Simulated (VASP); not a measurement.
# CaP (P-62m) in VASP: electric field gradients with r2SCAN

Aim: the electric field gradients of CaP with r2SCAN.

Everything below comes from runs of VASP 6.6.1. Logs are shortened: lines on timing, memory, paths and dates and some standing lists are left out, and cuts for length are marked.

**1. The crystal as given**

It takes space group P-62m (No. 189, hexagonal). The conventional cell has a = 7.654 Å, b = 7.654 Å, c = 5.721 Å, α = 90.00°, β = 90.00°, γ = 120.00°. Around Ca (site symmetry m2m) lie 6 P at 2.95 to 3.00 Å. Around Ca (site symmetry m2m) lie 6 P at 2.89 to 2.93 Å. Around P (site symmetry 3) lie 1 P at 2.29 Å. P (site symmetry 3m) is surrounded by 1 P at 2.23 Å.

The cell comes from a database or a generator and needn't be the stable form of this composition.

**2. Electric field gradients, r2SCAN**

Contents of POSCAR:

```
CaP
1.0
    7.6536130113      0.0000000000      0.0000000000
   -3.8268065056      6.6282232985      0.0000000000
    0.0000000000      0.0000000000      5.7214843900
Ca P
6 6
Direct
    0.0000000000      0.6425983100      0.5000000000
    0.3574016900      0.3574016900      0.5000000000
    0.6425983100      0.0000000000      0.5000000000
    0.0000000000      0.3082209700      0.0000000000
    0.6917790300      0.6917790300      0.0000000000
    0.3082209700      0.0000000000      0.0000000000
    0.6666666667      0.3333333333      0.2004471500
    0.6666666667      0.3333333333      0.7995528500
    0.3333333333      0.6666666667      0.7995528500
    0.3333333333      0.6666666667      0.2004471500
    0.0000000000      0.0000000000      0.6953120700
    0.0000000000      0.0000000000      0.3046879300
```

Contents of INCAR.step1:

```
SYSTEM = CaP
  PREC = Accurate
  ENCUT = 520
  ISMEAR = -1
  SIGMA = 0.05
  LREAL = .False.
  LASPH = .True.
  NELM = 100
  NBANDS = 57
  GGA = PE
  ALGO = Normal
  EDIFF = 1E-4
  LWAVE = .True.
  LCHARG = .False.
```

Contents of INCAR.step2:

```
SYSTEM = CaP
  PREC = Accurate
  ENCUT = 520
  EDIFF = 1E-8
  ISMEAR = -1
  SIGMA = 0.05
  LREAL = .False.
  LASPH = .True.
  NELM = 100
  ALGO = Normal
  ISIF = 2
  LWAVE = .False.
  LCHARG = .False.
  METAGGA = R2SCAN
  LMIXTAU = .True.
  LEFG = .True.
  NBANDS = 57
  ISTART = 1
```

Contents of KPOINTS:

```
Automatic mesh
0
Gamma
  5 5 6
  0 0 0
```

Potentials or basis: VASP PAW PBE potentials, release 64 (Ca_sv, P).

The run is started by

```sh
$ cat potpaw_PBE.64/Ca_sv/POTCAR potpaw_PBE.64/P/POTCAR > POTCAR
$ cp INCAR.step1 INCAR
$ mpirun -np 1 vasp_std > vasp.out
$ cp INCAR.step2 INCAR
$ mpirun -np 1 vasp_std > vasp.out
```

OUTCAR:

```text
SYSTEM = CaP
   PREC = Accurate
   ENCUT = 520
   EDIFF = 1E-8
   ISMEAR = -1
   LREAL = .False.
   LASPH = .True.
   NELM = 100
   ISIF = 2
   METAGGA = R2SCAN
   ISTART = 1

 ion  position               nearest neighbor table
   1  0.000  0.643  0.500-  11 2.95  12 2.95   9 3.00  10 3.00   7 3.00   8 3.00
   2  0.357  0.357  0.500-  11 2.95  12 2.95   9 3.00  10 3.00   7 3.00   8 3.00
   3  0.643  0.000  0.500-  11 2.95  12 2.95   7 3.00   8 3.00   9 3.00  10 3.00
   4  0.000  0.308  0.000-   7 2.89   8 2.89   9 2.89  10 2.89  11 2.93  12 2.93
   5  0.692  0.692  0.000-   7 2.89   8 2.89   9 2.89  10 2.89  11 2.93  12 2.93
   6  0.308  0.000  0.000-   9 2.89  10 2.89   7 2.89   8 2.89  11 2.93  12 2.93
   7  0.667  0.333  0.200-   8 2.29   4 2.89   6 2.89   5 2.89   3 3.00   1 3.00   2 3.00
   8  0.667  0.333  0.800-   7 2.29   4 2.89   6 2.89   5 2.89   3 3.00   1 3.00   2 3.00
   9  0.333  0.667  0.800-  10 2.29   6 2.89   4 2.89   5 2.89   1 3.00   3 3.00   2 3.00
  10  0.333  0.667  0.200-   9 2.29   6 2.89   4 2.89   5 2.89   1 3.00   3 3.00   2 3.00
  11  0.000  0.000  0.695-  12 2.23   4 2.93   6 2.93   5 2.93   1 2.95   3 2.95   2 2.95
  12  0.000  0.000  0.305-  11 2.23   4 2.93   6 2.93   5 2.93   1 2.95   3 2.95   2 2.95

  LATTYP: Found a hexagonal cell.
 ALAT       =     7.6536130113
 C/A-ratio  =     0.7475533949

  Lattice vectors:

 A1 = (   7.6536130113,   0.0000000000,   0.0000000000)
 A2 = (  -3.8268065056,   6.6282232985,   0.0000000000)
 A3 = (   0.0000000000,   0.0000000000,   5.7214843900)

Analysis of symmetry for initial positions (statically):
=====================================================================
 Subroutine PRICEL returns:
 Original cell was already a primitive cell.

 Routine SETGRP: Setting up the symmetry group for a
 hexagonal supercell.

 Subroutine GETGRP returns: Found 12 space group operations
 (whereof 12 operations were pure point group operations)
 out of a pool of 24 trial point group operations.

The static configuration has the point symmetry D_3h.

Analysis of symmetry for dynamics (positions and initial velocities):
=====================================================================
 Subroutine PRICEL returns:
 Original cell was already a primitive cell.

 Routine SETGRP: Setting up the symmetry group for a
 hexagonal supercell.

[... 1387 lines left out ...]
  energy-cutoff  :      520.00
  volume of cell :      290.25
      direct lattice vectors                 reciprocal lattice vectors
     7.653613011  0.000000000  0.000000000     0.130657246  0.075434996  0.000000000
    -3.826806506  6.628223299  0.000000000     0.000000000  0.150869993  0.000000000
     0.000000000  0.000000000  5.721484390     0.000000000  0.000000000  0.174779818

 POSITION                                       TOTAL-FORCE (eV/Angst)
 -----------------------------------------------------------------------------------
     -2.45910      4.25929      2.86074        -0.000157      0.000271      0.000000
      1.36771      2.36894      2.86074        -0.000157     -0.000271      0.000000
      4.91820      0.00000      2.86074         0.000313     -0.000000      0.000000
     -1.17950      2.04296      0.00000         0.002802     -0.004853      0.000000
      2.64730      4.58527      0.00000         0.002802      0.004853      0.000000
      2.35900      0.00000      0.00000        -0.005604     -0.000000      0.000000
      3.82681      2.20941      1.14686         0.000000     -0.000000     -0.027338
      3.82681      2.20941      4.57463         0.000000     -0.000000      0.027338
     -0.00000      4.41882      4.57463         0.000000      0.000000      0.027338
     -0.00000      4.41882      1.14686         0.000000      0.000000     -0.027338
      0.00000      0.00000      3.97822         0.000000      0.000000     -0.000455
      0.00000      0.00000      1.74327         0.000000     -0.000000      0.000455
 -----------------------------------------------------------------------------------
    total drift:                                0.000001      0.000001      0.000000

  FREE ENERGIE OF THE ION-ELECTRON SYSTEM (eV)
  ---------------------------------------------------
  free  energy   TOTEN  =      -111.3022731423 eV

  energy  without entropy=     -111.3022133158  energy(sigma->0) =     -111.30224323

 Electric field gradients (V/A^2)
---------------------------------------------------------------------
 ion       V_xx      V_yy      V_zz      V_xy      V_xz      V_yz
---------------------------------------------------------------------
   1       4.493     6.849   -11.342    -2.038     0.000    -0.000
   2       4.493     6.849   -11.342     2.040    -0.000    -0.000
   3       8.025     3.317   -11.342     0.001     0.000     0.000
   4       5.504     4.425    -9.929     0.937    -0.000    -0.000
   5       5.504     4.425    -9.929    -0.935    -0.000    -0.000
   6       3.883     6.045    -9.929     0.001    -0.000    -0.000
   7     -59.552   -59.551   119.103     0.000     0.000     0.000
   8     -59.552   -59.551   119.103     0.000    -0.000    -0.000
   9     -59.552   -59.551   119.103     0.000    -0.000    -0.000
  10     -59.552   -59.551   119.103     0.000     0.000     0.000
  11     -53.126   -53.126   106.252     0.000     0.000     0.000
  12     -53.126   -53.126   106.252     0.000    -0.000    -0.000
---------------------------------------------------------------------

 Electric field gradients after diagonalization (V/A^2)
 (convention: |V_zz| > |V_xx| > |V_yy|)
----------------------------------------------------------------------
 ion       V_xx      V_yy      V_zz     asymmetry (V_yy - V_xx)/ V_zz
----------------------------------------------------------------------
   1       8.025     3.317   -11.342       0.415
   2       8.027     3.315   -11.342       0.415
   3       8.025     3.317   -11.342       0.415
   4       6.045     3.883    -9.929       0.218
   5       6.044     3.885    -9.929       0.217
   6       6.045     3.883    -9.929       0.218
   7     -59.552   -59.551   119.103       0.000
   8     -59.552   -59.551   119.103       0.000
   9     -59.552   -59.551   119.103       0.000
  10     -59.552   -59.551   119.103       0.000
  11     -53.126   -53.126   106.252       0.000
  12     -53.126   -53.126   106.252       0.000
----------------------------------------------------------------------

           NMR quadrupolar parameters

 Cq : quadrupolar parameter    Cq=e*Q*V_zz/h
 eta: asymmetry parameters     (V_yy - V_xx)/ V_zz
 Q  : nuclear electric quadrupole moment in mb (millibarn)
----------------------------------------------------------------------
 ion       Cq(MHz)       eta       Q (mb)
----------------------------------------------------------------------
   1      -0.027       0.415       1.000
   2      -0.027       0.415       1.000
   3      -0.027       0.415       1.000
   4      -0.024       0.218       1.000
   5      -0.024       0.217       1.000
   6      -0.024       0.218       1.000
   7       0.288       0.000       1.000
   8       0.288       0.000       1.000
   9       0.288       0.000       1.000
  10       0.288       0.000       1.000
  11       0.257       0.000       1.000
  12       0.257       0.000       1.000
----------------------------------------------------------------------
```

OSZICAR.step1:

```text
N       E                     dE             d eps       ncg     rms          rms(c)
DAV:   1     0.838085889684E+03    0.83809E+03   -0.42235E+04  2280   0.147E+03
DAV:   2     0.904323474755E+01   -0.82904E+03   -0.81151E+03  2513   0.422E+02
DAV:   3    -0.535352729597E+02   -0.62579E+02   -0.61598E+02  3246   0.943E+01
DAV:   4    -0.583494280792E+02   -0.48142E+01   -0.47986E+01  3880   0.233E+01
DAV:   5    -0.586090313395E+02   -0.25960E+00   -0.25946E+00  3240   0.441E+00    0.126E+01
DAV:   6    -0.572822100078E+02    0.13268E+01   -0.28882E+00  2752   0.470E+00    0.765E+00
DAV:   7    -0.571272377843E+02    0.15497E+00   -0.12006E+00  3128   0.351E+00    0.237E+00
DAV:   8    -0.571392533139E+02   -0.12016E-01   -0.22190E-01  2792   0.165E+00    0.463E-01
DAV:   9    -0.571404656863E+02   -0.12124E-02   -0.20724E-02  2800   0.507E-01    0.239E-01
DAV:  10    -0.571429433993E+02   -0.24777E-02   -0.53064E-03  3096   0.208E-01    0.103E-01
DAV:  11    -0.571435088943E+02   -0.56549E-03   -0.96610E-04  2328   0.999E-02    0.307E-02
DAV:  12    -0.571435307516E+02   -0.21857E-04   -0.98126E-05  1784   0.436E-02
   1 F= -.57143531E+02 E0= -.57143268E+02  d E =-.526136E-03
```

Wall time 18 min (1 thread of Intel Xeon 6975P-C (Granite Rapids), shared host); peak memory 0.6 GiB.

Results:

- Free energy: -111.3023 eV
- Pressure: 0.0 GPa
- Largest force: 0.027 eV/Å
- Band gap on the k mesh: 0.63 eV, indirect (least direct gap 1.39 eV)

Forces on the atoms (eV/Å):
```
Ca   0.000  0.000  0.000
Ca   0.000  0.000  0.000
Ca   0.000  0.000  0.000
Ca   0.003 -0.005  0.000
Ca   0.003  0.005  0.000
Ca  -0.006  0.000  0.000
P    0.000  0.000 -0.027
P    0.000  0.000  0.027
P    0.000  0.000  0.027
P    0.000  0.000 -0.027
P    0.000  0.000  0.000
P    0.000  0.000  0.000
```

Levels at points of the mesh, in eV from the valence-band top:
| k point | band 41 | band 42 | band 43 | band 44 | band 45 | band 46 | band 47 | band 48 | band 49 | band 50 |
| --- | --- | --- | --- | --- | --- | --- | --- | --- | --- | --- |
| (0.00, 0.00, 0.00) | -1.31 | -1.25 | -1.25 | 0.00 | 0.00 | 1.56 | 1.74 | 1.74 | 1.93 | 1.93 |
| (0.00, 0.00, 0.50) | -2.01 | -1.39 | -1.39 | -1.06 | -1.06 | 0.63 | 1.02 | 1.23 | 2.78 | 2.78 |

Electric field gradients, principal values (V/Å²):
```tsv
atom	Vxx	Vyy	Vzz
1 Ca	3.317	8.025	-11.342
2 Ca	3.315	8.027	-11.342
3 Ca	3.317	8.025	-11.342
4 Ca	3.883	6.045	-9.929
5 Ca	3.885	6.044	-9.929
6 Ca	3.883	6.045	-9.929
7 P	-59.551	-59.552	119.103
8 P	-59.551	-59.552	119.103
9 P	-59.551	-59.552	119.103
10 P	-59.551	-59.552	119.103
11 P	-53.126	-53.126	106.252
12 P	-53.126	-53.126	106.252
```

Caveat: the PAW data sets were made with another functional, which shifts forces and pressure a little; an odd mesh through Γ misses points on the zone boundary, where band edges often lie.
